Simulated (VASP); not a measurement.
# TaRu (P4/mmm) in VASP: further runs, part 2 of 2

VASP 6.6.1. Earlier steps stand in the parts before.

## Step 4: Single point, PBEsol (15.48 Å³/atom)

This run uses another cell than the first one, of 15.48 Å³/atom.

The input, INCAR:

```
PREC = Accurate
ENCUT = 520
EDIFF = 1E-6
ISMEAR = 0
SIGMA = 0.15
LREAL = False
LASPH = True
NELM = 60
ALGO = Fast
ISIF = 2
LWAVE = False
LCHARG = True
GGA = PS
LELF = True
LVHAR = True
NBANDS = 20
```

The input, KPOINTS:

```
regular mesh
0
Gamma
  16 16 14
```

The input, POSCAR:

```
TaRu
1.0
    3.0234565505      0.0000000000      0.0000000000
    0.0000000000      3.0234565505      0.0000000000
    0.0000000000      0.0000000000      3.3872292745
Ta Ru
1 1
Direct
    0.5000000000      0.5000000000      0.5000000000
    0.0000000000      0.0000000000      0.0000000000
```

Potentials or basis: VASP PAW PBE potentials, release 64 (Ta_pv, Ru_pv).

Started as:

```console
$ cat potpaw_PBE.64/Ta_pv/POTCAR potpaw_PBE.64/Ru_pv/POTCAR > POTCAR
$ mpirun -np 1 vasp_std > vasp.out
```

OUTCAR:

```text
PREC = Accurate
   ENCUT = 520
   EDIFF = 1E-6
   ISMEAR = 0
   LREAL = False
   LASPH = True
   NELM = 60
   ISIF = 2
   GGA = PS

 ion  position               nearest neighbor table
   1  0.500  0.500  0.500-   2 2.73   2 2.73   2 2.73   2 2.73   2 2.73   2 2.73   2 2.73   2 2.73

   2  0.000  0.000  0.000-   1 2.73   1 2.73   1 2.73   1 2.73   1 2.73   1 2.73   1 2.73   1 2.73

  LATTYP: Found a simple tetragonal cell.
 ALAT       =     3.0234565505
 C/A-ratio  =     1.1203168354

  Lattice vectors:

 A1 = (   3.0234565505,   0.0000000000,   0.0000000000)
 A2 = (   0.0000000000,   3.0234565505,   0.0000000000)
 A3 = (   0.0000000000,   0.0000000000,   3.3872292745)

Analysis of symmetry for initial positions (statically):
=====================================================================
 Subroutine PRICEL returns:
 Original cell was already a primitive cell.

 Routine SETGRP: Setting up the symmetry group for a
 simple tetragonal supercell.

 Subroutine GETGRP returns: Found 16 space group operations
 (whereof 16 operations were pure point group operations)
 out of a pool of 16 trial point group operations.

The static configuration has the point symmetry D_4h.

Analysis of symmetry for dynamics (positions and initial velocities):
=====================================================================
 Subroutine PRICEL returns:
 Original cell was already a primitive cell.

 Routine SETGRP: Setting up the symmetry group for a
 simple tetragonal supercell.

 Subroutine GETGRP returns: Found 16 space group operations
 (whereof 16 operations were pure point group operations)
 out of a pool of 16 trial point group operations.

The dynamic configuration has the point symmetry D_4h.

 Subroutine INISYM returns: Found 16 space group operations
 (whereof 16 operations are pure point group operations),
 and found     1 'primitive' translations

----------------------------------------------------------------------------------------

                                     Primitive cell

  volume of cell :      30.9636

  direct lattice vectors                    reciprocal lattice vectors
     3.023456551  0.000000000  0.000000000     0.330747270  0.000000000  0.000000000
     0.000000000  3.023456551  0.000000000     0.000000000  0.330747270  0.000000000
     0.000000000  0.000000000  3.387229275     0.000000000  0.000000000  0.295226546

  length of vectors
     3.023456551  3.023456551  3.387229275     0.330747270  0.330747270  0.295226546

  position of ions in fractional coordinates (direct lattice)
     0.500000000  0.500000000  0.500000000
     0.000000000  0.000000000  0.000000000

  ion indices of the primitive-cell ions
   primitive index   ion index
                 1           1
                 2           2

----------------------------------------------------------------------------------------

 KPOINTS: regular mesh

Automatic generation of k-mesh.
 Grid dimensions read from file:
 generate k-points for:   16   16   14

 Generating k-lattice:

  Cartesian coordinates                     Fractional coordinates (reciprocal lattice)
     0.020671704  0.000000000  0.000000000     0.062500000  0.000000000  0.000000000
     0.000000000  0.020671704  0.000000000     0.000000000  0.062500000  0.000000000
     0.000000000  0.000000000  0.021087610     0.000000000  0.000000000  0.071428571

  Length of vectors
     0.020671704  0.020671704  0.021087610

  Shift w.r.t. Gamma in fractional coordinates (k-lattice)
     0.000000000  0.000000000  0.000000000

 Subroutine IBZKPT returns following result:
 ===========================================

 Found    360 irreducible k-points:

 Following reciprocal coordinates:
            Coordinates               Weight
  0.000000  0.000000  0.000000      1.000000
  0.062500  0.000000  0.000000      4.000000
  0.125000  0.000000  0.000000      4.000000
  0.187500  0.000000  0.000000      4.000000
  0.250000  0.000000  0.000000      4.000000
  0.312500  0.000000  0.000000      4.000000
[... 16 lines left out ...]
  0.437500  0.125000  0.000000      8.000000
  0.500000  0.125000  0.000000      4.000000
 [... further k-points ...]
   k-points           NKPTS =    360   k-points in BZ     NKDIM =    360   number of bands    NBANDS=     20
   number of dos      NEDOS =    301   number of ions     NIONS =      2
   total plane-waves  NPLWV =  16128
   dimension x,y,z NGX =    24 NGY =   24 NGZ =   28
   dimension x,y,z NGXF=    48 NGYF=   48 NGZF=   56
   ions per type =               1   1
   NGX,Y,Z   is equivalent  to a cutoff of  13.20, 13.20, 13.74 a.u.
   NGXF,Y,Z  is equivalent  to a cutoff of  26.39, 26.39, 27.48 a.u.
 SYSTEM =  unknown system
   PREC   = accura    normal or accurate (medium, high low for compatibility)
   ISTART =      0    job   : 0-new  1-cont  2-samecut
   ICHARG =      2    charge: 1-file 2-atom 10-const
   ISPIN  =      1    spin polarized calculation?
   LNONCOLLINEAR =      F non collinear calculations
   LSORBIT =      F    spin-orbit coupling
   LASPH  =      T    aspherical Exc in radial PAW
   ENCUT  =  520.0 eV  38.22 Ry    6.18 a.u.   5.62  5.62  6.30*2*pi/ulx,y,z
   NELM   =     60;   NELMIN=  2; NELMDL= -5     # of ELM steps
   EDIFF  = 0.1E-05   stopping-criterion for ELM
   LREAL  =      F    real-space projection
   EDIFFG = 0.1E-04   stopping-criterion for IOM
   NSW    =      0    number of steps for IOM
   IBRION =     -1    ionic relax: 0-MD 1-quasi-New 2-CG
   NFREE  =      0    steps in history (QN), initial steepest desc. (CG)
   ISIF   =      2    stress and relaxation
   ISYM   =      2    0-nonsym 1-usesym 2-fastsym
   POTIM  = 0.5000    time-step for ionic-motion
   TEBEG  =    0.0;   TEEND  =   0.0 temperature during run
   PSTRESS=    0.0 pullay stress
   NELECT =      25.0000    total number of electrons
   NUPDOWN=      -1.0000    fix difference up-down
   EMIN   =  10.00;   EMAX   =-10.00  energy-range for DOS
   EFERMI =   0.00;   METHOD = LEGACY
   ISMEAR =     0;   SIGMA  =   0.15  broadening in eV -4-tet -1-fermi 0-gaus
   EFERMI_NEDOS =   21; number of points for ismear=-14 and -15
   IALGO  =     68    algorithm
   IMIX   =      4    mixing-type and parameters
     AMIX     =   0.40;   BMIX     =  1.00
     AMIX_MAG =   1.60;   BMIX_MAG =  1.00
  volume/ion in A,a.u.               =      15.48       104.48
  Fermi-wavevector in a.u.,A,eV,Ry     =   1.524418  2.880733 31.617914  2.323851
  Thomas-Fermi vector in A             =   2.632728
   LORBIT       =      0    0 simple, 1 ext, 2 COOP (PROOUT), +10 PAW based schemes
   GGA     = PS    functional components
   LHFCALC =     F    Hartree Fock is set to
   AEXX    =    0.0000 exact exchange contribution
   IVDW    =     0    specifies the selected vdW correction
   LEPSILON=     F    determine dielectric tensor
   LRPA    =     F    only Hartree local field effects (RPA)
 non-spin polarized calculation
 RMM-DIIS sequential band-by-band and
 Gauss-broadening in eV      SIGMA  =   0.15
  energy-cutoff  :      520.00
  volume of cell :       30.96
 maximum number of plane-waves:       851
 NGX is ok and might be reduce to    24
   NGX = 11   NGY = 11   NGZ = 13

 number of electron      25.0000001 magnetization

 Free energy of the ion-electron system (eV)
  ---------------------------------------------------
  ext. energy  EPLUGINS =         0.00000000
  ---------------------------------------------------
  free energy    TOTEN  =       -23.30960708 eV

  energy without entropy =      -23.28828871  energy(sigma->0) =      -23.29894789

 E-fermi :   9.4348     XC(G=0): -13.5149

 val. band max:        9.4346693217   @ k =   0.3125   0.1250   0.3571
 cond. band min:       9.4351387902   @ k =   0.0625   0.0000   0.4286
 fundamental gap:      0.0004694685
 Fermi energy:         9.4348438403

 k-point     1 :       0.0000    0.0000    0.0000
  band No.  band energies     occupation
      1     -33.4888      2.00000
      2     -33.4260      2.00000
      3     -33.4260      2.00000
      4     -25.3191      2.00000
      5     -25.1641      2.00000
      6     -25.1641      2.00000
[... 12 lines left out ...]
     19      19.0455      0.00000
     20      19.0455      0.00000
[... 507 lines left out ...]
 k-point    24 :       0.5000    0.1250    0.0000
  band No.  band energies     occupation
      1     -33.5956      2.00000
      2     -33.4517      2.00000
      3     -33.4308      2.00000
      4     -25.6694      2.00000
      5     -25.3086      2.00000
      6     -25.2095      2.00000
[... 12 lines left out ...]
     19      19.9277      0.00000
     20      23.3058      0.00000

 [... further k-points ...]

------------------------ aborting loop because EDIFF is reached ----------------------------------------

  FORCE on cell =-STRESS in cart. coord.  units (eV):
  Direction    XX          YY          ZZ          XY          YZ          ZX
  --------------------------------------------------------------------------------------
  -------------------------------------------------------------------------------------
  Total        0.0645057      0.0645057      0.0436910      0.0000000      0.0000000      0.0000000
  in kB        3.3377700      3.3377700      2.2607399      0.0000000      0.0000000      0.0000000
  external PRESSURE =       2.9787599 kB  Pullay stress =       0.0000000 kB

 VOLUME and BASIS-vectors are now :
 -----------------------------------------------------------------------------
  energy-cutoff  :      520.00
  volume of cell :       30.96
      direct lattice vectors                 reciprocal lattice vectors
     3.023456551  0.000000000  0.000000000     0.330747270  0.000000000  0.000000000
     0.000000000  3.023456551  0.000000000     0.000000000  0.330747270  0.000000000
     0.000000000  0.000000000  3.387229275     0.000000000  0.000000000  0.295226546

 POSITION                                       TOTAL-FORCE (eV/Angst)
 -----------------------------------------------------------------------------------
      1.51173      1.51173      1.69361         0.000000      0.000000      0.000000
      0.00000      0.00000      0.00000         0.000000      0.000000      0.000000
 -----------------------------------------------------------------------------------
    total drift:                                0.000000      0.000000     -0.000000

  FREE ENERGIE OF THE ION-ELECTRON SYSTEM (eV)
  ---------------------------------------------------
  free  energy   TOTEN  =       -23.3096070784 eV

  energy  without entropy=      -23.2882887103  energy(sigma->0) =      -23.29894789
```

It took 67 s on 1 thread of Intel Xeon 6975P-C (Granite Rapids), shared host; peak memory 0.32 GiB.

What came out:

```yaml
Free_energy: -23.3096 eV
Pressure: 0.3 GPa
Band_gap_on_the_k_mesh: zero (an odd number of electrons rules out a gap without spin polarisation)
```

Levels at points of the mesh, in eV from the Fermi level:
```tsv
k point	band 10	band 11	band 12	band 13	band 14	band 15
(0.00, 0.00, 0.00)	-2.40	-2.40	-1.45	0.40	1.88	4.48
(0.50, 0.00, 0.00)	-2.65	-2.11	-1.99	-1.20	-0.75	0.51
(0.50, 0.50, 0.00)	-4.70	0.35	1.26	1.49	1.49	3.16
(0.00, 0.00, 0.50)	-2.62	-1.80	-1.80	-0.78	0.01	0.88
(0.50, 0.00, 0.50)	-3.47	-0.91	0.59	0.65	0.69	1.04
(0.50, 0.50, 0.50)	-3.32	-2.58	-2.58	-0.36	0.38	3.78
```

Caveat: the PAW data sets were made with another functional, which shifts forces and pressure a little; spin-orbit coupling is left out, which moves the levels of the heavy elements.

## Step 5: The runs side by side

| cell | further INCAR settings | gap on the mesh (eV) | pressure (GPa) |
| --- | --- | --- | --- |
| a = 2.930, b = 2.930, c = 3.282 Å, 2 atoms | ALGO = Fast; EDIFF = 1e-06; NBANDS = 20 | none | 32.2 |
| a = 2.977, b = 2.977, c = 3.336 Å, 2 atoms | ALGO = Fast; EDIFF = 1e-07; NBANDS = 20 | none | 14.4 |
| a = 3.023, b = 3.023, c = 3.387 Å, 2 atoms | ALGO = Fast; EDIFF = 1e-06; NBANDS = 20 | none | 0.3 |

Alike in all rows: task single point; level PBEsol; potentials or basis VASP PAW PBE potentials, release 64 (Ta_pv, Ru_pv); no spin polarisation; k mesh 16 × 16 × 14; cutoff (eV) 520; smearing gaussian 0.15 eV.

Caveats: the PAW data sets were made with another functional, which shifts forces and pressure a little; spin-orbit coupling is left out, which moves the levels of the heavy elements; the cell stands under pressure (at least some runs).

Absolute energies hang on the potentials; compare differences alone.

The gap in the log of VASP goes by the Fermi energy; the results here count the filled bands.